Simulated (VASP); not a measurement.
# Si (Fd-3m) in VASP: single point with PBE0

Aim: the single point of Si with PBE0.

Everything below comes from runs of VASP 6.6.1. Logs are shortened: lines on timing, memory, paths and dates and some standing lists are left out, and cuts for length are marked.

## Step 1: The cell of the first run

It takes space group Fd-3m (No. 227, cubic). The conventional cell has a = 5.427 Å, b = 5.427 Å, c = 5.427 Å, α = 90.00°, β = 90.00°, γ = 90.00°. Si (site symmetry -43m) has 4 Si at 2.35 Å within 3.1 Å.

## Step 2: Single point, PBE0

POSCAR reads:

```
Si
1.0
    0.0000000000      2.7135600000      2.7135600000
    2.7135600000      0.0000000000      2.7135600000
    2.7135600000      2.7135600000      0.0000000000
Si
2
Direct
    0.7500000000      0.7500000000      0.7500000000
    0.5000000000      0.5000000000      0.5000000000
```

INCAR.step1 reads:

```
PREC = Accurate
ENCUT = 520
EDIFF = 1E-5
ISMEAR = 0
SIGMA = 0.01
LREAL = False
LASPH = True
NELM = 60
ALGO = Normal
ISIF = 2
LWAVE = True
LCHARG = False
NBANDS = 11
GGA = PE
LUSENCCL = False
```

INCAR.step2 reads:

```
PREC = Accurate
ENCUT = 520
EDIFF = 1E-6
ISMEAR = 0
SIGMA = 0.01
LREAL = False
LASPH = True
NELM = 60
ALGO = Normal
ISIF = 2
LWAVE = False
LCHARG = False
GGA = PE
LHFCALC = True
AEXX = 0.25
PRECFOCK = Normal
NBANDS = 11
ISTART = 1
LUSENCCL = False
```

KPOINTS reads:

```
regular mesh
0
Gamma
  6 6 6
```

Potentials or basis: VASP PAW PBE potentials, release 64 (Si).

Command:

```sh
> cat potpaw_PBE.64/Si/POTCAR > POTCAR
> cp INCAR.step1 INCAR
> mpirun -np 1 vasp_std > vasp.out
> cp INCAR.step2 INCAR
> mpirun -np 1 vasp_std > vasp.out
```

OUTCAR:

```text
PREC = Accurate
   ENCUT = 520
   EDIFF = 1E-6
   ISMEAR = 0
   LREAL = False
   LASPH = True
   NELM = 60
   ISIF = 2
   GGA = PE
   LHFCALC = True
   AEXX = 0.25
   PRECFOCK = Normal
   ISTART = 1

 ion  position               nearest neighbor table
   1  0.750  0.750  0.750-   2 2.35   2 2.35   2 2.35   2 2.35
   2  0.500  0.500  0.500-   1 2.35   1 2.35   1 2.35   1 2.35

  LATTYP: Found a face centered cubic cell.
 ALAT       =     5.4271200000

  Lattice vectors:

 A1 = (   0.0000000000,   2.7135600000,   2.7135600000)
 A2 = (   2.7135600000,   0.0000000000,   2.7135600000)
 A3 = (   2.7135600000,   2.7135600000,   0.0000000000)

Analysis of symmetry for initial positions (statically):
=====================================================================
 Subroutine PRICEL returns:
 Original cell was already a primitive cell.

 Routine SETGRP: Setting up the symmetry group for a
 face centered cubic supercell.

 Subroutine GETGRP returns: Found 48 space group operations
 (whereof 24 operations were pure point group operations)
 out of a pool of 48 trial point group operations.

The static configuration has the point symmetry T_d .
 The point group associated with its full space group is O_h .

Analysis of symmetry for dynamics (positions and initial velocities):
=====================================================================
 Subroutine PRICEL returns:
 Original cell was already a primitive cell.

 Routine SETGRP: Setting up the symmetry group for a
 face centered cubic supercell.

 Subroutine GETGRP returns: Found 48 space group operations
 (whereof 24 operations were pure point group operations)
 out of a pool of 48 trial point group operations.

The dynamic configuration has the point symmetry T_d .
 The point group associated with its full space group is O_h .

 Subroutine INISYM returns: Found 48 space group operations
 (whereof 24 operations are pure point group operations),
 and found     1 'primitive' translations

----------------------------------------------------------------------------------------

                                     Primitive cell

  volume of cell :      39.9621

  direct lattice vectors                    reciprocal lattice vectors
     0.000000000  2.713560000  2.713560000    -0.184259792  0.184259792  0.184259792
     2.713560000  0.000000000  2.713560000     0.184259792 -0.184259792  0.184259792
     2.713560000  2.713560000  0.000000000     0.184259792  0.184259792 -0.184259792

  length of vectors
     3.837553354  3.837553354  3.837553354     0.319147321  0.319147321  0.319147321

  position of ions in fractional coordinates (direct lattice)
     0.750000000  0.750000000  0.750000000
     0.500000000  0.500000000  0.500000000

  ion indices of the primitive-cell ions
   primitive index   ion index
                 1           1
                 2           2

----------------------------------------------------------------------------------------

 KPOINTS: regular mesh

Automatic generation of k-mesh.
 Grid dimensions read from file:
 generate k-points for:    6    6    6

 Generating k-lattice:

  Cartesian coordinates                     Fractional coordinates (reciprocal lattice)
    -0.030709965  0.030709965  0.030709965     0.166666667  0.000000000  0.000000000
     0.030709965 -0.030709965  0.030709965     0.000000000  0.166666667  0.000000000
     0.030709965  0.030709965 -0.030709965     0.000000000  0.000000000  0.166666667

  Length of vectors
     0.053191220  0.053191220  0.053191220

  Shift w.r.t. Gamma in fractional coordinates (k-lattice)
     0.000000000  0.000000000  0.000000000

 Subroutine IBZKPT returns following result:
 ===========================================

 Found     16 irreducible k-points:

 Following reciprocal coordinates:
            Coordinates               Weight
  0.000000  0.000000  0.000000      1.000000
  0.166667  0.000000  0.000000      8.000000
  0.333333  0.000000  0.000000      8.000000
  0.500000  0.000000  0.000000      4.000000
  0.166667  0.166667  0.000000      6.000000
  0.333333  0.166667  0.000000     24.000000
[... 8 lines left out ...]
 -0.333333  0.333333  0.166667     24.000000
 -0.333333  0.500000  0.166667     12.000000
   k-points           NKPTS =     16   k-points in BZ     NKDIM =    216   number of bands    NBANDS=     11
   number of dos      NEDOS =    301   number of ions     NIONS =      2
   total plane-waves  NPLWV =  27000
   dimension x,y,z NGX =    30 NGY =   30 NGZ =   30
   dimension x,y,z NGXF=    60 NGYF=   60 NGZF=   60
   ions per type =               2
   NGX,Y,Z   is equivalent  to a cutoff of  13.00, 13.00, 13.00 a.u.
   NGXF,Y,Z  is equivalent  to a cutoff of  25.99, 25.99, 25.99 a.u.
 SYSTEM =  unknown system
   PREC   = accura    normal or accurate (medium, high low for compatibility)
   ISTART =      1    job   : 0-new  1-cont  2-samecut
   ICHARG =      0    charge: 1-file 2-atom 10-const
   ISPIN  =      1    spin polarized calculation?
   LNONCOLLINEAR =      F non collinear calculations
   LSORBIT =      F    spin-orbit coupling
   LASPH  =      T    aspherical Exc in radial PAW
   ENCUT  =  520.0 eV  38.22 Ry    6.18 a.u.   7.14  7.14  7.14*2*pi/ulx,y,z
   NELM   =     60;   NELMIN=  2; NELMDL=  0     # of ELM steps
   EDIFF  = 0.1E-05   stopping-criterion for ELM
   LREAL  =      F    real-space projection
   EDIFFG = 0.1E-04   stopping-criterion for IOM
   NSW    =      0    number of steps for IOM
   IBRION =     -1    ionic relax: 0-MD 1-quasi-New 2-CG
   NFREE  =      0    steps in history (QN), initial steepest desc. (CG)
   ISIF   =      2    stress and relaxation
   ISYM   =      3    0-nonsym 1-usesym 2-fastsym
   POTIM  = 0.5000    time-step for ionic-motion
   TEBEG  =    0.0;   TEEND  =   0.0 temperature during run
   PSTRESS=    0.0 pullay stress
   NELECT =       8.0000    total number of electrons
   NUPDOWN=      -1.0000    fix difference up-down
   EMIN   =  10.00;   EMAX   =-10.00  energy-range for DOS
   EFERMI =   0.00;   METHOD = LEGACY
   ISMEAR =     0;   SIGMA  =   0.01  broadening in eV -4-tet -1-fermi 0-gaus
   EFERMI_NEDOS =   21; number of points for ismear=-14 and -15
   IALGO  =     38    algorithm
   IMIX   =      1    mixing-type and parameters
     AMIX     =   0.40;   BMIX     =  1.00
     AMIX_MAG =   1.60;   BMIX_MAG =  1.00
  volume/ion in A,a.u.               =      19.98       134.84
  Fermi-wavevector in a.u.,A,eV,Ry     =   0.957684  1.809760 12.478691  0.917158
  Thomas-Fermi vector in A             =   2.086724
   LORBIT       =      0    0 simple, 1 ext, 2 COOP (PROOUT), +10 PAW based schemes
   GGA     = PE    functional components
   LHFCALC =     T    Hartree Fock is set to
   PRECFOCK=normal    Normal, Fast or Accurate (Low or Medium for compatibility)
   ENCUT4O =  -1.0   cutoff for four orbital integrals eV
   NKREDX  =     1    reduce k-point grid by
   NKREDY  =     1    reduce k-point grid by
   NKREDZ  =     1    reduce k-point grid by
   AEXX    =    0.2500 exact exchange contribution
   HFSCREEN=    0.0000 screening length (either q_TF or 0.3 A-1)
   HFSCREENC=   0.0000 screening length for correlation (either q_TF or 0.3 A-1)
   ENCUTFOCK=  -1.0 apply spherical cutoff to Coloumb kernel
   IVDW    =     0    specifies the selected vdW correction
   LEPSILON=     F    determine dielectric tensor
   LRPA    =     F    only Hartree local field effects (RPA)
 non-spin polarized calculation
 Gauss-broadening in eV      SIGMA  =   0.01
  energy-cutoff  :      520.00
  volume of cell :       39.96
 maximum number of plane-waves:      1090
 NGX is ok and might be reduce to    30
  NGX = 24; NGY = 24; NGZ = 24

 number of electron       8.0000000 magnetization

 Free energy of the ion-electron system (eV)
  ---------------------------------------------------
  ext. energy  EPLUGINS =         0.00000000
  ---------------------------------------------------
  free energy    TOTEN  =       -13.56467344 eV

  energy without entropy =      -13.56467344  energy(sigma->0) =      -13.56467344

 E-fermi :   5.2079     XC(G=0):  -7.4605

 val. band max:        5.1509043994   @ k =   0.0000   0.0000   0.0000
 cond. band min:       7.1185230064   @ k =   0.5000   0.5000   0.0000
 fundamental gap:      1.9676186069
 Fermi energy:         5.2078906108

 k-point     1 :       0.0000    0.0000    0.0000
  band No.  band energies     occupation
      1      -8.2495      2.00000
      2       5.1509      2.00000
      3       5.1509      2.00000
      4       5.1509      2.00000
      5       9.1644      0.00000
      6       9.1644      0.00000
      7       9.1644      0.00000
      8      10.1945      0.00000
      9      14.6608      0.00000
     10      14.6693      0.00000
     11      14.6693      0.00000

 k-point     2 :       0.1667    0.0000    0.0000
  band No.  band energies     occupation
      1      -7.8481      2.00000
      2       2.5506      2.00000
      3       4.6706      2.00000
      4       4.6706      2.00000
      5       8.9559      0.00000
      6       9.8648      0.00000
      7       9.8648      0.00000
      8      12.3411      0.00000
      9      13.9606      0.00000
     10      13.9606      0.00000
     11      15.8902      0.00000

 k-point     3 :       0.3333    0.0000    0.0000
  band No.  band energies     occupation
      1      -6.7161      2.00000
      2      -0.8119      2.00000
      3       4.0464      2.00000
      4       4.0464      2.00000
      5       8.3243      0.00000
      6      10.1822      0.00000
      7      10.1822      0.00000
      8      14.7367      0.00000
      9      14.9521      0.00000
     10      14.9521      0.00000
     11      16.0705      0.00000

 k-point     4 :       0.5000    0.0000    0.0000
  band No.  band energies     occupation
      1      -5.6466      2.00000
      2      -2.6672      2.00000
      3       3.8171      2.00000
      4       3.8171      2.00000
      5       8.0836      0.00000
      6       9.9939      0.00000
      7       9.9939      0.00000
      8      14.4848      0.00000
      9      17.7098      0.00000
     10      17.7098      0.00000
     11      18.4519      0.00000

 k-point     5 :       0.1667    0.1667    0.0000
  band No.  band energies     occupation
      1      -7.7113      2.00000
      2       2.9447      2.00000
      3       3.8570      2.00000
      4       3.8570      2.00000
      5       8.2015      0.00000
      6      11.0521      0.00000
      7      11.0945      0.00000
      8      11.0945      0.00000
      9      13.5184      0.00000
     10      15.2467      0.00000
     11      16.5979      0.00000
[... 99 lines left out ...]
 k-point    13 :       0.5000    0.5000    0.0000
  band No.  band energies     occupation
      1      -3.6137      2.00000
      2      -3.6137      2.00000
      3       1.9688      2.00000
      4       1.9688      2.00000
      5       7.1185      0.00000
      6       7.1185      0.00000
      7      17.4053      0.00000
      8      17.4053      0.00000
      9      18.1445      0.00000
     10      18.1445      0.00000
     11      19.7531      0.00000

 k-point    14 :       0.5000    0.3333    0.1667
  band No.  band energies     occupation
      1      -5.6958      2.00000
      2      -1.1573      2.00000
      3       1.2052      2.00000
      4       2.6324      2.00000
      5       9.4388      0.00000
      6      10.3273      0.00000
      7      11.0039      0.00000
      8      14.0560      0.00000
      9      16.0713      0.00000
     10      17.0525      0.00000
     11      20.2126      0.00000

 k-point    15 :      -0.3333    0.3333    0.1667
  band No.  band energies     occupation
      1      -4.5895      2.00000
      2      -2.5162      2.00000
      3       0.7033      2.00000
      4       2.1096      2.00000
      5       9.9367      0.00000
      6      10.2455      0.00000
      7      12.9406      0.00000
      8      13.4800      0.00000
      9      14.5834      0.00000
     10      18.3233      0.00000
     11      19.1811      0.00000

 k-point    16 :      -0.3333    0.5000    0.1667
  band No.  band energies     occupation
      1      -3.4771      2.00000
      2      -3.4771      2.00000
      3       1.1155      2.00000
      4       1.1155      2.00000
      5       9.3144      0.00000
      6       9.3144      0.00000
      7      13.7140      0.00000
      8      13.7140      0.00000
      9      17.8102      0.00000
     10      17.8102      0.00000
     11      20.2393      0.00000

------------------------ aborting loop because EDIFF is reached ----------------------------------------

  FORCE on cell =-STRESS in cart. coord.  units (eV):
  Direction    XX          YY          ZZ          XY          YZ          ZX
  --------------------------------------------------------------------------------------
  -------------------------------------------------------------------------------------
  Total        0.0538104      0.0538104      0.0538104      0.0000000      0.0000000      0.0000000
  in kB        2.1573907      2.1573907      2.1573907      0.0000000      0.0000000      0.0000000
  external PRESSURE =       2.1573907 kB  Pullay stress =       0.0000000 kB

 VOLUME and BASIS-vectors are now :
 -----------------------------------------------------------------------------
  energy-cutoff  :      520.00
  volume of cell :       39.96
      direct lattice vectors                 reciprocal lattice vectors
     0.000000000  2.713560000  2.713560000    -0.184259792  0.184259792  0.184259792
     2.713560000  0.000000000  2.713560000     0.184259792 -0.184259792  0.184259792
     2.713560000  2.713560000  0.000000000     0.184259792  0.184259792 -0.184259792

 POSITION                                       TOTAL-FORCE (eV/Angst)
 -----------------------------------------------------------------------------------
      4.07034      4.07034      4.07034        -0.000000     -0.000000     -0.000000
      2.71356      2.71356      2.71356         0.000000      0.000000      0.000000
 -----------------------------------------------------------------------------------
    total drift:                               -0.000000      0.000000     -0.000000

  FREE ENERGIE OF THE ION-ELECTRON SYSTEM (eV)
  ---------------------------------------------------
  free  energy   TOTEN  =       -13.5646734437 eV

  energy  without entropy=      -13.5646734437  energy(sigma->0) =      -13.56467344
```

It took 17 min on 1 × NVIDIA H100 80GB with 1 thread of AMD EPYC 7R13 (Zen 3), shared host; peak memory 1.2 GiB.

What came out:

```yaml
Free_energy: -13.5647 eV
Pressure: 0.2 GPa
Band_gap_on_the_k_mesh: 1.97 eV (least direct gap 4.01 eV)
```

Caveat: the PAW data sets were made with another functional, which shifts forces and pressure a little. A k mesh can miss the band edges.
